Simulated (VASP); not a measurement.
# La3Se4 (I-43d) in VASP: further runs, part 2 of 2

VASP 6.6.1. The steps go on from the part before.

### 3 Single point, r2SCAN

This run uses another cell than the first one, of 26.98 Å³/atom.

The input, POSCAR:

```
La3Se4
1.0
   -4.5539879900      4.5539879900      4.5539879900
    4.5539879900     -4.5539879900      4.5539879900
    4.5539879900      4.5539879900     -4.5539879900
La Se
6 8
Direct
    0.2500000000      0.6250000000      0.3750000000
    0.3750000000      0.2500000000      0.6250000000
    0.7500000000      0.8750000000      0.1250000000
    0.1250000000      0.7500000000      0.8750000000
    0.6250000000      0.3750000000      0.2500000000
    0.8750000000      0.1250000000      0.7500000000
    0.1496235100      0.1496235100      0.1496235100
    0.8503764900      0.5000000000      0.0000000000
    0.5000000000      0.0000000000      0.3503764900
    0.0000000000      0.8503764900      0.5000000000
    0.3503764900      0.5000000000      0.0000000000
    0.6496235100      0.6496235100      0.6496235100
    0.0000000000      0.3503764900      0.5000000000
    0.5000000000      0.0000000000      0.8503764900
```

The input, INCAR.step1:

```
SYSTEM = La3Se4
ALGO = Normal
EDIFF = 1E-4
ENCUT = 520
GGA = PE
ISMEAR = -1
LASPH = .True.
LCHARG = .False.
LREAL = .False.
LWAVE = .True.
NBANDS = 70
NELM = 100
PREC = Accurate
SIGMA = 0.1
```

The input, INCAR.step2:

```
SYSTEM = La3Se4
ALGO = Normal
EDIFF = 1E-7
ENCUT = 520
ISIF = 2
ISMEAR = -1
ISTART = 1
LASPH = .True.
LCHARG = .False.
LMIXTAU = .True.
LREAL = .False.
LWAVE = .False.
METAGGA = R2SCAN
NBANDS = 70
NELM = 100
PREC = Accurate
SIGMA = 0.1
```

The input, KPOINTS:

```
k-points
0
Gamma
  5 5 5
  0 0 0
```

Potentials or basis: VASP PAW PBE potentials, release 64 (La, Se).

The run is started by

```console
cat potpaw_PBE.64/La/POTCAR potpaw_PBE.64/Se/POTCAR > POTCAR
cp INCAR.step1 INCAR
mpirun -np 1 vasp_std > vasp.out
cp INCAR.step2 INCAR
mpirun -np 1 vasp_std > vasp.out
```

OUTCAR:

```text
SYSTEM = La3Se4
   EDIFF = 1E-7
   ENCUT = 520
   ISIF = 2
   ISMEAR = -1
   ISTART = 1
   LASPH = .True.
   LREAL = .False.
   METAGGA = R2SCAN
   NELM = 100
   PREC = Accurate

 ion  position               nearest neighbor table
   1  0.250  0.625  0.375-   8 3.07   9 3.07  12 3.07  13 3.07   7 3.24  14 3.24  11 3.24  10 3.24

   2  0.375  0.250  0.625-   9 3.07  10 3.07  11 3.07  12 3.07   7 3.24   8 3.24  14 3.24  13 3.24

   3  0.750  0.875  0.125-   7 3.07  10 3.07  11 3.07  14 3.07  12 3.24  13 3.24   9 3.24   8 3.24
[... 7 lines left out ...]
   7  0.150  0.150  0.150-   3 3.07   4 3.07   6 3.07   5 3.24   1 3.24   2 3.24
   8  0.850  0.500  0.000-   1 3.07   4 3.07   6 3.07   5 3.24   2 3.24   3 3.24
   9  0.500  0.000  0.350-   1 3.07   2 3.07   6 3.07   4 3.24   5 3.24   3 3.24
  10  0.000  0.850  0.500-   2 3.07   3 3.07   6 3.07   5 3.24   1 3.24   4 3.24
  11  0.350  0.500  0.000-   2 3.07   3 3.07   5 3.07   6 3.24   1 3.24   4 3.24
  12  0.650  0.650  0.650-   1 3.07   2 3.07   5 3.07   4 3.24   6 3.24   3 3.24
  13  0.000  0.350  0.500-   1 3.07   4 3.07   5 3.07   6 3.24   3 3.24   2 3.24
  14  0.500  0.000  0.850-   3 3.07   4 3.07   5 3.07   1 3.24   2 3.24   6 3.24

  LATTYP: Found a body centered cubic cell.
 ALAT       =     9.1079759800

  Lattice vectors:

 A1 = (  -4.5539879900,   4.5539879900,   4.5539879900)
 A2 = (   4.5539879900,  -4.5539879900,   4.5539879900)
 A3 = (   4.5539879900,   4.5539879900,  -4.5539879900)

Analysis of symmetry for initial positions (statically):
=====================================================================
 Subroutine PRICEL returns:
 Original cell was already a primitive cell.

 Routine SETGRP: Setting up the symmetry group for a
 body centered cubic supercell.

 Subroutine GETGRP returns: Found 24 space group operations
 (whereof  3 operations were pure point group operations)
 out of a pool of 48 trial point group operations.

The static configuration has the point symmetry C_3 .
 The point group associated with its full space group is T_d .
[... 155 lines left out ...]
  energy-cutoff  :      520.00
  volume of cell :      377.78
 maximum number of plane-waves:     10209
   NGX = 29   NGY = 29   NGZ = 29

 number of electron     113.9999983 magnetization

 Free energy of the ion-electron system (eV)
  ---------------------------------------------------
  ext. energy  EPLUGINS =         0.00000000
  ---------------------------------------------------
  free energy    TOTEN  =      -325.46822884 eV

  energy without entropy =     -325.14403397  energy(sigma->0) =     -325.30613140

 E-fermi :   8.1166     XC(G=0): -10.3668

 val. band max:        8.0907283319   @ k =   0.4000   0.0000   0.0000
 cond. band min:       8.1435766228   @ k =  -0.2000   0.2000   0.2000
 fundamental gap:      0.0528482909
 Fermi energy:         8.1165776647

 k-point     1 :       0.0000    0.0000    0.0000
  band No.  band energies     occupation
      1     -27.0060      2.00000
      2     -26.9671      2.00000
      3     -26.9671      2.00000
      4     -26.9671      2.00000
      5     -26.9545      2.00000
      6     -26.9545      2.00000
[... 709 lines left out ...]
     68       9.2243      0.00003
     69       9.2245      0.00003
 [bands above 69 left out]

------------------------ aborting loop because EDIFF is reached ----------------------------------------

  FORCE on cell =-STRESS in cart. coord.  units (eV):
  Direction    XX          YY          ZZ          XY          YZ          ZX
  --------------------------------------------------------------------------------------
  -------------------------------------------------------------------------------------
  Total       -0.3089651     -0.3089651     -0.3089651      0.0000000     -0.0000000      0.0000000
  in kB       -1.3103413     -1.3103413     -1.3103413      0.0000000     -0.0000000      0.0000000
  external PRESSURE =      -1.3103413 kB  Pullay stress =       0.0000000 kB

 VOLUME and BASIS-vectors are now :
 -----------------------------------------------------------------------------
  energy-cutoff  :      520.00
  volume of cell :      377.78
      direct lattice vectors                 reciprocal lattice vectors
    -4.553987990  4.553987990  4.553987990     0.000000000  0.109793878  0.109793878
     4.553987990 -4.553987990  4.553987990     0.109793878  0.000000000  0.109793878
     4.553987990  4.553987990 -4.553987990     0.109793878  0.109793878  0.000000000

 POSITION                                       TOTAL-FORCE (eV/Angst)
 -----------------------------------------------------------------------------------
      3.41549      0.00000      2.27699         0.000000     -0.000000     -0.000000
      2.27699      3.41549      0.00000         0.000000     -0.000000     -0.000000
      1.13850      0.00000      6.83098         0.000000     -0.000000     -0.000000
      6.83098      1.13850      0.00000         0.000000     -0.000000     -0.000000
      0.00000      2.27699      3.41549         0.000000     -0.000000     -0.000000
      0.00000      6.83098      1.13850         0.000000     -0.000000     -0.000000
      0.68138      0.68138      0.68138        -0.011573     -0.011573     -0.011573
     -1.59561      1.59561      6.14960        -0.011573      0.011573      0.011573
     -0.68138      3.87260      0.68138         0.011573      0.011573     -0.011573
      6.14960     -1.59561      1.59561         0.011573     -0.011573      0.011573
      0.68138     -0.68138      3.87260        -0.011573      0.011573      0.011573
      2.95838      2.95838      2.95838        -0.011573     -0.011573     -0.011573
      3.87260      0.68138     -0.68138         0.011573     -0.011573      0.011573
      1.59561      6.14960     -1.59561         0.011573      0.011573     -0.011573
 -----------------------------------------------------------------------------------
    total drift:                                0.000000      0.000000      0.000000

  FREE ENERGIE OF THE ION-ELECTRON SYSTEM (eV)
  ---------------------------------------------------
  free  energy   TOTEN  =      -325.4682288364 eV

  energy  without entropy=     -325.1440339708  energy(sigma->0) =     -325.30613140
```

OSZICAR.step1:

```text
N       E                     dE             d eps       ncg     rms          rms(c)
DAV:   1     0.144104680534E+04    0.14410E+04   -0.39579E+04  1400   0.213E+03
DAV:   2     0.393218536902E+03   -0.10478E+04   -0.10117E+04  1872   0.424E+02
DAV:   3    -0.808604066088E+01   -0.40130E+03   -0.39241E+03  2328   0.267E+02
DAV:   4    -0.778825980939E+02   -0.69797E+02   -0.67620E+02  2372   0.136E+02
DAV:   5    -0.846431404219E+02   -0.67605E+01   -0.66896E+01  2656   0.477E+01    0.938E+00
DAV:   6    -0.853820560966E+02   -0.73892E+00   -0.13258E+01  2696   0.196E+01    0.604E+00
DAV:   7    -0.856947642476E+02   -0.31271E+00   -0.33797E+00  2800   0.986E+00    0.161E+00
DAV:   8    -0.857649230273E+02   -0.70159E-01   -0.78385E-01  2792   0.428E+00    0.291E-01
DAV:   9    -0.857854708654E+02   -0.20548E-01   -0.21322E-01  2800   0.225E+00    0.285E-01
DAV:  10    -0.857922917886E+02   -0.68209E-02   -0.67096E-02  2792   0.114E+00    0.294E-01
DAV:  11    -0.857944390039E+02   -0.21472E-02   -0.21924E-02  1840   0.635E-01    0.264E-01
DAV:  12    -0.857980137334E+02   -0.35747E-02   -0.20664E-02  2208   0.987E-01    0.524E-01
DAV:  13    -0.857962068340E+02    0.18069E-02   -0.59633E-03  2160   0.449E-01    0.229E-01
DAV:  14    -0.857958721171E+02    0.33472E-03   -0.29388E-03  1848   0.335E-01    0.398E-02
DAV:  15    -0.857959050672E+02   -0.32950E-04   -0.46043E-04  1360   0.128E-01
   1 F= -.85795905E+02 E0= -.85629004E+02  d E =-.333803E+00
```

Run time: 18 min. Hardware: 1 thread of Intel Xeon 6975P-C (Granite Rapids), shared host; peak memory 0.66 GiB.

Results:

```yaml
Free_energy: -325.4682 eV
Pressure: -0.1 GPa
Largest_force: 0.020 eV/Å
Band_gap_on_the_k_mesh: zero (bands 57 and 58 overlap by 0.72 eV)
```

Forces on the atoms (eV/Å):
```
La   0.000  0.000  0.000
La   0.000  0.000  0.000
La   0.000  0.000  0.000
La   0.000  0.000  0.000
La   0.000  0.000  0.000
La   0.000  0.000  0.000
Se  -0.012 -0.012 -0.012
Se  -0.012  0.012  0.012
Se   0.012  0.012 -0.012
Se   0.012 -0.012  0.012
Se  -0.012  0.012  0.012
Se  -0.012 -0.012 -0.012
Se   0.012 -0.012  0.012
Se   0.012  0.012 -0.012
```

Caveat: the PAW data sets were made with another functional, which shifts forces and pressure a little; spin-orbit coupling is left out, which moves the levels of the heavy elements.

The gap in the log of VASP goes by the Fermi energy; the results here count the filled bands.